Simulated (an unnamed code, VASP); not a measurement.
# ReS2: VASP beside the unnamed code

Wanted: the spread between two codes on one cell, functional and k mesh. The cell is taken from a series of runs on this material, whose earlier steps may have relaxed, scaled, displaced or heated it; both programs get it as it stands.

Calculated with the unnamed code; plane waves, with VASP 6.6.1 beside it; PBEsol.

## Step 1: Starting point

The cell holds 24 atoms: 8 Re and 16 S. Cell: a = 6.400 Å, b = 6.503 Å, c = 13.267 Å, α = 76.9°, β = 89.4°, γ = 61.1°.

## Step 2: VASP: dielectric response, PBEsol

The response to a field tests empty states and converges slowly with the mesh.

Lines of VASP's logs that name or quote its potential files are left out.

Input file INCAR:

```
SYSTEM = ReS2
PREC = Accurate
ENCUT = 520
EDIFF = 1E-08
NELM = 120
ISMEAR = 0
SIGMA = 0.01
LREAL = .FALSE.
ALGO = Normal
GGA = PS
NBANDS = 100
LASPH = .TRUE.
LORBIT = 11
LWAVE = .FALSE.
LCHARG = .FALSE.
ISIF = 2
LEPSILON = .TRUE.
GGA_COMPAT = .FALSE.
EFERMI = MIDGAP
KPAR = 4
```

Input file POSCAR:

```
ReS2
1.0
    6.3995039791      0.0000000000      0.0000000000
    3.1426413637      5.6935693714      0.0000000000
    0.1305521424      3.3696191671     12.8315308731
Re S
8 16
Direct
    0.2379143400      0.9611463400      0.7513326000
    0.7396055000      0.4641530800      0.2506094600
    0.2603945000      0.5358469200      0.7493905400
    0.8117944300      0.9342717400      0.7540835500
    0.6865191100      0.5627225300      0.7466358200
    0.7620856600      0.0388536600      0.2486674000
    0.3134808900      0.4372774700      0.2533641800
    0.1882055700      0.0657282600      0.2459164500
    0.8988384000      0.7166699000      0.6289541400
    0.4005143200      0.2195786600      0.1282988800
    0.6406834000      0.2318332700      0.3850422800
    0.8609967800      0.2710880800      0.1142910900
    0.4071924200      0.2074947600      0.6580417400
    0.0911009300      0.2895258200      0.8426700600
    0.5928075800      0.7925052400      0.3419582600
    0.1011616000      0.2833301000      0.3710458600
    0.8680767400      0.2436823200      0.6451421300
    0.6301861900      0.2533939000      0.8555475800
    0.1319232600      0.7563176800      0.3548578700
    0.3593166000      0.7681667300      0.6149577200
    0.1390032200      0.7289119200      0.8857089100
    0.3698138100      0.7466061000      0.1444524200
    0.5994856800      0.7804213400      0.8717011200
    0.9088990700      0.7104741800      0.1573299400
```

Input file KPOINTS:

```
Automatic mesh
0
Gamma
4 4 2
0 0 0
```

Potentials, in the order of the species: Re and S (PBE family, release 64).

Run with:

```console
mpirun -np 4 vasp_std
```

Numbers of over 12 decimals in the logs are rounded to 6 here.

Output:

```text
[banner, memory and clock lines left out]
running    4 mpi-ranks, on    1 nodes
 distrk:  each k-point on    1 cores,    4 groups
 distr:  one band on    1 cores,    1 groups

 POSCAR found type information on POSCAR ReS
 POSCAR found :  2 types and      24 ions
|                                                                             |
|               ----> ADVICE to this user running VASP <----                  |
|                                                                             |
|     You have a (more or less) 'large supercell' and for larger cells it     |
|     might be more efficient to use real-space projection operators.         |
|     Therefore, try LREAL= Auto in the INCAR file.                           |
|     Mind: For very accurate calculation, you might also keep the            |
|     reciprocal projection scheme (i.e. LREAL=.FALSE.).                      |
|                                                                             |

|                                                                             |
|               ----> ADVICE to this user running VASP <----                  |
|                                                                             |
|     You enforced a specific xc type in the INCAR file but a different       |
|     [... a line on the potential file left out ...]
|     I HOPE YOU KNOW WHAT YOU ARE DOING!                                     |
|                                                                             |

 LDA part: xc-table for (Slater+PW92), standard interpolation
 POSCAR, INCAR and KPOINTS ok, starting setup
 FFT: planning ... GRIDC
 FFT: planning ... GRID_SOFT
 FFT: planning ... GRID
 WAVECAR not read
 entering main loop
       N       E                     dE             d eps       ncg     rms          rms(c)
DAV:   1     0.210905828110E+04    0.21091E+04   -0.52472E+04  5720   0.152E+03
DAV:   2     0.254153856273E+03   -0.18549E+04   -0.16943E+04  7440   0.107E+03
DAV:   3    -0.135461484584E+03   -0.38962E+03   -0.35694E+03  7996   0.544E+02
DAV:   4    -0.195951482776E+03   -0.60490E+02   -0.57628E+02  7072   0.285E+02
DAV:   5    -0.201386899713E+03   -0.54354E+01   -0.52193E+01  6960   0.760E+01    0.107E+02
DAV:   6    -0.193717740910E+03    0.76692E+01   -0.43721E+01  7776   0.713E+01    0.335E+01
DAV:   7    -0.192767713262E+03    0.95003E+00   -0.16121E+01  7688   0.393E+01    0.264E+01
DAV:   8    -0.192014982543E+03    0.75273E+00   -0.20613E+00  6952   0.175E+01    0.422E+00
DAV:   9    -0.191992004774E+03    0.22978E-01   -0.82612E-01  7872   0.716E+00    0.209E+00
DAV:  10    -0.191986638992E+03    0.53658E-02   -0.93500E-02  6848   0.329E+00    0.127E+00
DAV:  11    -0.191984339266E+03    0.22997E-02   -0.20463E-02  7544   0.151E+00    0.878E-01
DAV:  12    -0.191984613185E+03   -0.27392E-03   -0.76166E-03  7592   0.936E-01    0.362E-01
DAV:  13    -0.191984546624E+03    0.66561E-04   -0.30343E-03  7664   0.704E-01    0.202E-01
DAV:  14    -0.191984425418E+03    0.12121E-03   -0.73439E-04  7264   0.343E-01    0.115E-01
[...]
DAV:  18    -0.191984456449E+03   -0.19330E-05   -0.42320E-06  7720   0.263E-02    0.132E-02
DAV:  19    -0.191984456810E+03   -0.36121E-06   -0.12327E-06  7600   0.136E-02    0.755E-03
DAV:  20    -0.191984456745E+03    0.64658E-07   -0.45177E-07  6800   0.708E-03    0.507E-03
DAV:  21    -0.191984456671E+03    0.74775E-07   -0.43086E-08  3832   0.413E-03    0.407E-03
DAV:  22    -0.191984456699E+03   -0.28525E-07   -0.72446E-08  4640   0.205E-03    0.281E-03
DAV:  23    -0.191984456752E+03   -0.53245E-07   -0.22979E-08  3808   0.204E-03    0.224E-03
DAV:  24    -0.191984456738E+03    0.14257E-07   -0.14231E-08  3680   0.216E-03    0.110E-03
DAV:  25    -0.191984456739E+03   -0.66939E-09   -0.13919E-08  3680   0.143E-03
   1 F= -.19198446E+03 E0= -.19198446E+03  d E =0.000000E+00
 Linear response reoptimize wavefunctions to high precision
DAV:   1    -0.191984456738E+03    0.69122E-09   -0.10579E-08  3680   0.189E-03
DAV:   2    -0.191984456739E+03   -0.11769E-08   -0.85883E-09  3680   0.111E-03
DAV:   3    -0.191984456740E+03   -0.62755E-09   -0.69563E-09  3608   0.150E-03
 Linear response G [H, r] |phi>, progress :
  Direction:   1
       N       E                     dE             d eps       ncg     rms
RMM:   1    -0.360825486273E+03   -0.36083E+03   -0.13871E+05  4000   0.102E+04
RMM:   2    -0.614831964472E+03   -0.25401E+03   -0.19661E+02  6892   0.169E+02
[...]
dielectric tensor                  component  2 :    -0.197    15.257    -0.417
 Linear response to external field (no local field effect), progress :
  Direction:   3
       N       E                     dE             d eps       ncg     rms          rms(c)
RMM:   1    -0.202862438812E+01   -0.20286E+01   -0.62631E+02  4000   0.633E+02
RMM:   2    -0.728600361652E+01   -0.52574E+01    0.90607E+00  6010   0.175E+01
RMM:   3    -0.928703214130E+01   -0.20010E+01   -0.28749E+00  7667   0.419E+00
RMM:   4    -0.939175640902E+01   -0.10472E+00   -0.37277E-01  8435   0.119E+00
RMM:   5    -0.940707148217E+01   -0.15315E-01   -0.48899E-02  8935   0.440E-01
RMM:   6    -0.940953555704E+01   -0.24641E-02   -0.12586E-02  9276   0.166E-01
RMM:   7    -0.940985390718E+01   -0.31835E-03   -0.16336E-03  9065   0.890E-02
[...]
RMM:   6    -0.178478169862E+02   -0.13223E+00   -0.10754E-01  7749   0.183E+00    0.103E+00
RMM:   7    -0.179208911463E+02   -0.73074E-01   -0.62989E-02  7792   0.101E+00    0.400E-01
RMM:   8    -0.179334604667E+02   -0.12569E-01   -0.12450E-02  7698   0.604E-01    0.176E-01
RMM:   9    -0.179474047557E+02   -0.13944E-01   -0.23845E-02  9830   0.232E-01    0.778E-02
RMM:  10    -0.179503131800E+02   -0.29084E-02   -0.14611E-03  8499   0.103E-01    0.364E-02
RMM:  11    -0.179510890243E+02   -0.77584E-03   -0.88735E-04  8964   0.554E-02    0.201E-02
RMM:  12    -0.179513986942E+02   -0.30967E-03   -0.37801E-04  8615   0.530E-02    0.748E-03
RMM:  13    -0.179520023879E+02   -0.60369E-03   -0.67599E-04  9929   0.406E-02    0.390E-03
RMM:  14    -0.179520878037E+02   -0.85416E-04   -0.76713E-04  9392   0.521E-02    0.256E-03
[...]
RMM:  18    -0.179522187616E+02   -0.20707E-04   -0.83980E-04 10351   0.587E-02    0.190E-04
RMM:  19    -0.179522167168E+02    0.20447E-05   -0.68479E-04 10656   0.584E-02    0.154E-04
RMM:  20    -0.179522135659E+02    0.31509E-05   -0.65593E-04 10647   0.599E-02    0.131E-04
RMM:  21    -0.179522188718E+02   -0.53059E-05   -0.57161E-04 10820   0.597E-02    0.107E-04
RMM:  22    -0.179522208848E+02   -0.20130E-05   -0.63257E-04 10874   0.604E-02    0.124E-04
RMM:  23    -0.179522214054E+02   -0.52064E-06   -0.60290E-04 10965   0.606E-02    0.129E-04
RMM:  24    -0.179522196480E+02    0.17575E-05   -0.72074E-04 10999   0.609E-02    0.139E-04
RMM:  25    -0.179522186406E+02    0.10074E-05   -0.56298E-04 11068   0.610E-02    0.129E-04
 change of polarisation eV/A/(eV/A) component  1 :    33.855    -0.661    -0.204
 dielectric tensor                  component  1 :    14.103    -0.256    -0.079
 Linear response to external field, progress :
  Direction:   2
       N       E                     dE             d eps       ncg     rms          rms(c)
RMM:   1    -0.267078574886E+01   -0.26708E+01   -0.11051E+03  4000   0.758E+02
RMM:   2    -0.142671302080E+02   -0.11596E+02    0.27560E+01  5773   0.231E+01    0.104E+01
RMM:   3    -0.170724203046E+02   -0.28053E+01   -0.35809E+00  6160   0.235E+01    0.193E+01
RMM:   4    -0.161546070152E+02    0.91781E+00    0.14770E+00  6424   0.967E+00    0.972E+00
RMM:   5    -0.164887916696E+02   -0.33418E+00    0.69019E-01  7112   0.783E+00    0.260E+00
RMM:   6    -0.167353617705E+02   -0.24657E+00   -0.14470E-01  7367   0.264E+00    0.220E+00
RMM:   7    -0.167666817795E+02   -0.31320E-01   -0.90765E-02  8169   0.111E+00    0.125E+00
RMM:   8    -0.168232274437E+02   -0.56546E-01   -0.69337E-02  8908   0.516E-01    0.690E-01
RMM:   9    -0.168596163669E+02   -0.36389E-01   -0.19107E-02  8360   0.304E-01    0.209E-01
RMM:  10    -0.168710971528E+02   -0.11481E-01   -0.62808E-03  8163   0.173E-01    0.674E-02
RMM:  11    -0.168735363894E+02   -0.24392E-02    0.50126E-04  8630   0.913E-02    0.461E-02
RMM:  12    -0.168751415544E+02   -0.16052E-02   -0.18455E-04  9077   0.621E-02    0.248E-02
RMM:  13    -0.168768510375E+02   -0.17095E-02   -0.79651E-05  9293   0.517E-02    0.887E-03
RMM:  14    -0.168775278999E+02   -0.67686E-03   -0.17895E-04  9568   0.543E-02    0.345E-03
[...]
RMM:  21    -0.168777306864E+02   -0.11638E-03   -0.78814E-04 10785   0.651E-02    0.233E-04
RMM:  22    -0.168776878651E+02    0.42821E-04   -0.83036E-04 10856   0.655E-02    0.194E-04
RMM:  23    -0.168776882625E+02   -0.39741E-06   -0.32671E-04 10981   0.660E-02    0.215E-04
RMM:  24    -0.168776900802E+02   -0.18178E-05   -0.90043E-04 10991   0.662E-02    0.153E-04
RMM:  25    -0.168777331093E+02   -0.43029E-04   -0.61168E-04 11064   0.661E-02    0.186E-04
RMM:  26    -0.168776798892E+02    0.53220E-04   -0.61033E-04 11130   0.665E-02    0.174E-04
RMM:  27    -0.168777063805E+02   -0.26491E-04   -0.91849E-04 11178   0.665E-02    0.202E-04
RMM:  28    -0.168776942735E+02    0.12107E-04   -0.77138E-04 11204   0.665E-02    0.188E-04
 change of polarisation eV/A/(eV/A) component  2 :    -0.661    32.069    -0.461
 dielectric tensor                  component  2 :    -0.256    13.412    -0.179
 Linear response to external field, progress :
  Direction:   3
       N       E                     dE             d eps       ncg     rms          rms(c)
RMM:   1    -0.202862438812E+01   -0.20286E+01   -0.62631E+02  4000   0.633E+02
RMM:   2    -0.728600045128E+01   -0.52574E+01    0.90609E+00  6012   0.175E+01    0.727E+00
RMM:   3    -0.510858653769E+01    0.21774E+01   -0.76478E+00  6674   0.114E+01    0.271E+00
RMM:   4    -0.519139359690E+01   -0.82807E-01   -0.35264E+00  8083   0.477E+00    0.264E+00
RMM:   5    -0.517155994597E+01    0.19834E-01   -0.53225E-01  7898   0.214E+00    0.188E+00
RMM:   6    -0.520922471993E+01   -0.37665E-01   -0.17606E-01  8761   0.123E+00    0.878E-01
RMM:   7    -0.527224777834E+01   -0.63023E-01   -0.18100E-02  9407   0.609E-01    0.546E-01
RMM:   8    -0.528773693455E+01   -0.15489E-01   -0.13727E-02  8250   0.281E-01    0.390E-01
RMM:   9    -0.531056960905E+01   -0.22833E-01    0.15910E-02  9551   0.211E-01    0.105E-01
RMM:  10    -0.530440396817E+01    0.61656E-02    0.20310E-03  8719   0.126E-01    0.508E-02
RMM:  11    -0.530712425607E+01   -0.27203E-02   -0.49253E-04  9882   0.460E-02    0.143E-02
RMM:  12    -0.530788662187E+01   -0.76237E-03   -0.24595E-03  9521   0.348E-02    0.863E-03
RMM:  13    -0.530741863077E+01    0.46799E-03    0.21233E-03  9969   0.255E-02    0.668E-03
RMM:  14    -0.530768140441E+01   -0.26277E-03    0.39924E-04  9981   0.300E-02    0.377E-03
[...]
RMM:  18    -0.530778409607E+01   -0.36906E-04   -0.16263E-04 10631   0.355E-02    0.402E-04
RMM:  19    -0.530783284809E+01   -0.48752E-04   -0.64695E-04 10880   0.356E-02    0.199E-04
RMM:  20    -0.530783461778E+01   -0.17697E-05   -0.79543E-04 10844   0.362E-02    0.194E-04
RMM:  21    -0.530782670892E+01    0.79089E-05   -0.60147E-04 11021   0.362E-02    0.143E-04
RMM:  22    -0.530784440361E+01   -0.17695E-04   -0.88276E-04 10976   0.364E-02    0.170E-04
RMM:  23    -0.530780883167E+01    0.35572E-04   -0.43092E-04 11129   0.364E-02    0.153E-04
RMM:  24    -0.530802383585E+01   -0.21500E-03   -0.25951E-03 11096   0.366E-02    0.176E-04
RMM:  25    -0.530809377581E+01   -0.69940E-04   -0.33628E-03 11213   0.365E-02    0.172E-04
 change of polarisation eV/A/(eV/A) component  3 :    -0.204    -0.461    10.006
 dielectric tensor                  component  3 :    -0.079    -0.179     4.873
 Born effective charges drift removed
```

Hardware: 4 MPI ranks of Intel Xeon Platinum 8488C (Sapphire Rapids), shared host.

(Part 1 of 2 ends here.)

[Lines on the potential files, build, host, timing and source positions are cut from VASP's logs without a mark.]

[Logs are printed without paths, hosts, clocks, repeated set-up lines and the standing remarks that a program may print on its own settings, such as how far it seeks lower states.]

[Hosts, paths, dates, database ids (printed as entryN), source tags and the programs' standing remarks are cut or masked in the printed files.]

[VASP runs that did not converge can be left out without a line of their own.]
